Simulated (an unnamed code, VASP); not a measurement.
## BaNiS2: VASP beside the unnamed code

Wanted: the spread between two codes on one cell, functional and k mesh. The cell is taken from a series of runs on this material, whose earlier steps may have relaxed, scaled, displaced or heated it; both programs get it as it stands.

Main program and level: unnamed code; plane waves, with VASP 6.6.1 beside it; LDA.

### Step 1. Starting point

Symmetry: P4/nmm, No. 129, tetragonal system. The conventional cell has a = 4.295 Å, b = 4.295 Å, c = 8.658 Å, α = 90.00°, β = 90.00°, γ = 90.00°. Nearest to Ba lie 9 S at 3.06 to 3.37 Å and 1 Ni at 3.35 Å. Ni has 5 S at 2.24 to 2.28 Å nearest. S has 4 Ni at 2.28 Å and 4 Ba at 3.37 Å nearest. S has 1 Ni at 2.24 Å and 5 Ba at 3.06 to 3.07 Å nearest. Farther neighbours and most contacts between anions are not listed.

As a file:

```cif
data_structure
_symmetry_space_group_name_H-M 'P 1'
_symmetry_Int_Tables_number 1
_cell_length_a 4.2951
_cell_length_b 4.2951
_cell_length_c 8.6580
_cell_angle_alpha 90.000
_cell_angle_beta 90.000
_cell_angle_gamma 90.000
_cell_volume 159.72
loop_
_atom_site_label
_atom_site_type_symbol
_atom_site_fract_x
_atom_site_fract_y
_atom_site_fract_z
_atom_site_occupancy
Ba1 Ba 0.50000 0.00000 0.79960 1
Ba2 Ba 0.00000 0.50000 0.20040 1
Ni3 Ni 0.50000 0.00000 0.41237 1
Ni4 Ni 0.00000 0.50000 0.58763 1
S5 S 0.00000 0.00000 0.50000 1
S6 S 0.50000 0.50000 0.50000 1
S7 S 0.50000 0.00000 0.15403 1
S8 S 0.00000 0.50000 0.84597 1
```

### Step 2. The unnamed code: zone-centre phonons, LDA

The unnamed code runs on its PAW soft_1 files.

Second derivatives magnify differences that forces hide, and they need a tight electronic threshold.

File input.yaml:

```yaml
crystal:
  lattice:
    - [4.2951341673, 0.0, 0.0]
    - [0.0, 4.2951341673, 0.0]
    - [0.0, 0.0, 8.6579981029]
  atoms:
    - { symbol: Ba, position: [0.5, 0.0, 0.7996023396] }
    - { symbol: Ba, position: [0.0, 0.5, 0.2003976604] }
    - { symbol: Ni, position: [0.5, 0.0, 0.4123718149] }
    - { symbol: Ni, position: [0.0, 0.5, 0.5876281851] }
    - { symbol: S, position: [0.0, 0.0, 0.5] }
    - { symbol: S, position: [0.5, 0.5, 0.5] }
    - { symbol: S, position: [0.5, 0.0, 0.1540293944] }
    - { symbol: S, position: [0.0, 0.5, 0.8459706056] }
kpoints:
  mp_grid: { grid: [8, 8, 4] }
hamiltonian:
  xc: lda
  pseudopotentials: { kind: paw, paw: { folder: soft_1 }, xc_functional: pbe }
scf:
  occupations: { method: methfessel_paxton, width: 0.2 }
output:
  eigenvalues: true
phonons:
  method: dfpt
```

Started as:

```
dft run input.yaml --threads 16 --pin off --max-ram 61440MiB --backend cuda --events-out ev --progress --plain --runs-dir out --max-vram 78GiB
```

Numbers of over 12 decimals in the logs are rounded to 6 here.

Output:

```text
zone centre: on kpoints.mp_grid the ground state, and the responses unless they are solved on pairs of k-points, stand on 75 of the mesh's 256 k-points, reduced under 4 symmetry operations, with k and −k counted as one. Each operation leaves every solved displacement unchanged or reverses it
Engine: dft, aarch64-unknown-linux-gnu
Pseudopotentials: kind: paw
Pseudopotential: Ba, paw, valence charge 10, recommended cutoff 420 eV (normal), soft_1/Ba.paw
Pseudopotential: Ni, paw, valence charge 18, recommended cutoff 420 eV (normal), soft_1/Ni.paw
Pseudopotential: S, paw, valence charge 6, recommended cutoff 420 eV (normal), soft_1/S.paw
Functional definition: SPW92
  exchange = slater_x
  correlation = pw_c
[...]
Crystal: 8 atoms, lattice volume = 159.724 Å³
Basis set: ecut = 420 eV, 3101 PW (Γ), exchange–correlation on 60×60×120 points (8 copies of the dense FFT grid, shifted against one another)
Bands: 48, of which v1, the nominal top of the filled ones, is band 40 counted from 1 (39 counted from 0)
Symmetry: 16 space group operations
k-points: 75 of 256 (irreducible under 4 space group operations, time reversal used)
Non-local potential: Ba, projectors of the file, l = 0: 3, l = 1: 2, l = 2: 2, l = 3: 2
Non-local potential: Ni, projectors of the file, l = 0: 3, l = 1: 2, l = 2: 3, l = 3: 1
Non-local potential: S, projectors of the file, l = 0: 2, l = 1: 2, l = 2: 1
PAW form: soft (Blöchl's): semilocal exchange-correlation on the pseudo side does not see the compensation charge
PAW frozen core: Ba, regenerated for the run's functional, and the local potential with it (the file was generated under x = pbe(κ = 0.804, μ = 0.219515), c = pbe(β = 0.066725))
PAW frozen core: Ni, regenerated for the run's functional, and the local potential with it (the file was generated under x = pbe(κ = 0.804, μ = 0.219515), c = pbe(β = 0.066725))
PAW frozen core: S, regenerated for the run's functional, and the local potential with it (the file was generated under x = pbe(κ = 0.804, μ = 0.219515), c = pbe(β = 0.066725))
PAW one-centre angular grid: Ba, 194 points (default); XC on 64 Gauss nodes
PAW one-centre angular grid: Ni, 590 points (default); XC on 64 Gauss nodes
PAW one-centre angular grid: S, 110 points (default); XC on 64 Gauss nodes
Initial density: superposition of atomic densities (chi_scale 0.1, normalization cell, long waves kept (reshape's long-wave potential 0.34 eV rms))
Initial wavefunctions: pseudopotential atomic-orbital guess
[...]
Functional: x = slater, c = lda
SCF iter   1: F=—  HF=-26599.537067 eV  |F-HF|=—  |Δ(HF+E_count)|=         —  Δρ=5.86e-2  dr2=2.23e1  ethr=3.10e-3  ⟨swp⟩=10.7  Hψ=18434  notcnv=0
preconditioner: auto → Kerker (q_TF=auto, 2.431 Å⁻¹)  [metal: Δε(μ)=0.044 eV  Ē_g=8.846 eV  σ=0.200 eV  W_gap=0.18  n_scr=38 (ndim 8)  ℏωp=22.8 eV  f_vac=0.000  D(μ)=2.97/eV (n_scr^D=16)]
SCF iter   2: F=—  HF=-26597.167144 eV  |F-HF|=—  |Δ(HF+E_count)|=    2.37e0  S|Δr|=    0.00e0  Δρ=3.31e-2  dr2=1.03e1  ethr=3.10e-3  ⟨swp⟩=3.0  Hψ=6629  notcnv=0  defer=102
SCF iter   3: F=—  HF=-26595.281921 eV  |F-HF|=—  |Δ(HF+E_count)|=    1.89e0  S|Δr|=    0.00e0  Δρ=1.02e-2  dr2=1.39e0  ethr=3.10e-3  ⟨swp⟩=4.4  Hψ=11103  notcnv=0  defer=100
SCF iter   4: F=—  HF=-26594.987586 eV  |F-HF|=—  |Δ(HF+E_count)|=   2.94e-1  S|Δr|=    0.00e0  Δρ=1.00e-2  dr2=1.96e-1  ethr=1.74e-3  ⟨swp⟩=4.2  Hψ=9463  notcnv=0  defer=125
SCF iter   5: F=—  HF=-26594.966261 eV  |F-HF|=—  |Δ(HF+E_count)|=   2.13e-2  S|Δr|=    0.00e0  Δρ=6.15e-3  dr2=3.57e-2  ethr=2.45e-4  ⟨swp⟩=2.3  Hψ=6793  notcnv=0  defer=125
SCF iter   6: F=—  HF=-26594.960889 eV  |F-HF|=—  |Δ(HF+E_count)|=   5.37e-3  S|Δr|=    0.00e0  Δρ=1.30e-3  dr2=6.57e-3  ethr=4.46e-5  ⟨swp⟩=2.0  Hψ=5166  notcnv=0  defer=125
[...]
SCF iter  13: F=—  HF=-26594.960801 eV  |F-HF|=—  |Δ(HF+E_count)|=   2.16e-9  S|Δr|=    0.00e0  Δρ=6.24e-7  dr2=5.62e-10  ethr=5.91e-12  ⟨swp⟩=2.1  Hψ=6198  notcnv=0  defer=125
SCF iter  14: F=—  HF=-26594.960801 eV  |F-HF|=—  |Δ(HF+E_count)|=  6.91e-11  S|Δr|=    0.00e0  Δρ=2.30e-7  dr2=4.90e-11  ethr=1.00e-12  ⟨swp⟩=2.6  Hψ=6218  notcnv=0  defer=125
SCF iter  15: F=-26594.960801 eV  HF=-26594.960801 eV  |F-HF|=0.00e0  |Δ(HF+E_count)|=  3.64e-12  S|Δr|=    0.00e0  Δρ=6.75e-8  dr2=5.20e-12  ethr=1.00e-12  ⟨swp⟩=18.6  Hψ=29673  notcnv=0
SCF 1 converged in 15 iterations: F = -26594.960801 eV  dr2 = 5.20e-12
  greatest PAW one-centre occupation: 1.001 electrons in one spin orbital (limit 2), on the Ni atom at site 3 (counted from 0), in its partial waves of l = 1
[...]
NSCF: frozen V_eff on 45 k-points, pencils in batches of 32, up to order 192
WARN: eigensolver did not converge (k=10): 1 band(s) unlocked after 20 sweeps at ethr=3.80e-12 eV (storage-precision floor; scheduled 1.00e-12 eV) (lowest unlocked band 47, counted from 0; max residual 1.12e-5 eV among the unlocked bands, 1.12e-5 eV over every band; other slots of this pass that fall short are told together in one closing line; warning suppressed until the next SCF loop or pass starts)
WARN: eigensolver did not converge in 3 slots of this pass, the one above among them; of largest residual over every band (k=10): 1 band(s) unlocked (lowest unlocked band 47, counted from 0; max residual 1.12e-5 eV among the unlocked bands, 1.12e-5 eV over every band); of lowest unlocked band (k=10): band 47
[...]
NSCF: frozen V_eff on 45 k-points
[...]
DFPT response loops at q = (0, 0, 0) (fractional): preconditioner auto → Kerker (q_TF=auto, 2.431 Å⁻¹) (partly filled bands, converged f_vac=0.004); β = 1.00, the filter's whole step (`scf.mixing.beta` (0.50) is not read by the response loops under this deck's `scf.mixing.preconditioner`; to damp them name `kerker` or `kerker_dos`, under which they read `scf.mixing.beta`, and type it under 1.00, their step now; both keys bind the ground state too); Anderson in place of MSR1; while a model of the screening serves, it and β = 1 on shorter waves in the place of filter and β
SCF converged after 15 iterations
Stability not checked: this state was not tested for a lower state beside it, because cold or Methfessel-Paxton smearing, or corrected tetrahedra, fill the levels in a way that the test cannot read (fill_not_monotonic; see scf.lower_state_search)
Free energy (F): -26594.960801 eV
Harris-Foulkes:  -26594.960801 eV  (|F-HF|=0.00e0)
Internal energy: -26594.959226 eV  (E = F + TS)
E sigma→0 (E₀):  -26594.960407 eV
Entropy (-TS):   -0.001574 eV (-0.197 meV/atom)
Fermi energy:    10.081006 eV
Step filling:    the computed levels leave a gap of 0.0000 eV = 0.0 smearing widths at the electron count; against every level under it full and every level over it empty, smearing changes F+E_penalty+E_count by -3.777 meV and its σ→0 estimate by -3.384 meV
--- Per-component energies (eV) ---
  E_band       = -826.599635
  E_kinetic    = 1435.620288
  E_local      = -12373.187525  (includes V_loc(G=0)·N_el)
  E_nonlocal   = 112.706255
  E_hartree    = 6108.339049
  E_xc         = -976.643653
  E_vxc        = -888.299232  (∫ρ·V_xc dr)
  E_paw        = -15544.649128  (= ΣΔE_a)
  E_vpaw       = -1330.119269  (= ΣTr[D̂ρ^β])
  E_aug_tail   = 0.001656  (compensation charges beyond the density's cutoff)
  E_ewald      = -5359.192242
  E_core_change = 2.046073  (= ΣΔE_core)
  E_smearing   = -0.001574  (= −TS)
  E_closure    = -0.000000  (closes the sum)
  Σ components = -26594.960801   (vs F -26594.960801, Δ=0.00e0)
--- Band table (eV; the first three rows and the last of 75) ---
  k-point 0: bands = [... 36 lower, 9.3625, 9.3625, 9.7995, 10.3006, 10.3006, 10.8672, 11.3848, 11.4038, ... 4 higher]
  k-point 1: bands = [... 36 lower, 9.5415, 9.5415, 9.7798, 10.2191, 10.2191, 10.5768, 11.5496, 11.5892, ... 4 higher]
  k-point 2: bands = [... 36 lower, 9.7616, 9.7751, 9.7751, 10.0650, 10.0650, 10.2406, 11.7726, 12.0893, ... 4 higher]
  k-point 74: bands = [... 36 lower, 9.2175, 9.2175, 9.4380, 9.4380, 12.0329, 12.0329, 13.9588, 13.9588, ... 4 higher]
--- Phonons (Γ-DFPT): 8 representative perturbations + reference (Σ response iterations 56) ---
  ASR residual: 5.482e-5 → 0.000e0 eV/Å²; symmetrization residual: 5.718e-10 eV/Å²
  ASR residual per site (eV/Å²): 2.19e-5 2.19e-5 5.48e-5 5.48e-5 8.77e-6 8.77e-6 8.99e-6 8.99e-6
  Γ frequencies (cm⁻¹): 0.00 0.00 0.00 57.58 57.58 74.66 74.66 104.60 123.40 148.93 148.93 169.59 179.55 196.51 196.51 199.78 199.78 238.23 238.23 294.82 308.37 308.37 311.81 324.22
  non-analytic LO–TO correction: not included (Born effective charges unavailable; polar crystals: no LO–TO splitting at Γ)
```

Wall time 8.8 s (1 × NVIDIA GB200 (shared by up to 2 runs) with 16 threads of Arm Neoverse V2, shared host); peak memory 3.2 GiB.

(Part 1 of 3 ends here.)

[Lines on the potential files, build, host, timing and source positions are cut from VASP's logs without a mark.]

[Logs are printed without paths, hosts, clocks, repeated set-up lines and the standing remarks that a program may print on its own settings, such as how far it seeks lower states.]

[Hosts, paths, dates, database ids (printed as entryN), source tags and the programs' standing remarks are cut or masked in the printed files.]

[VASP runs that did not converge can be left out without a line of their own.]
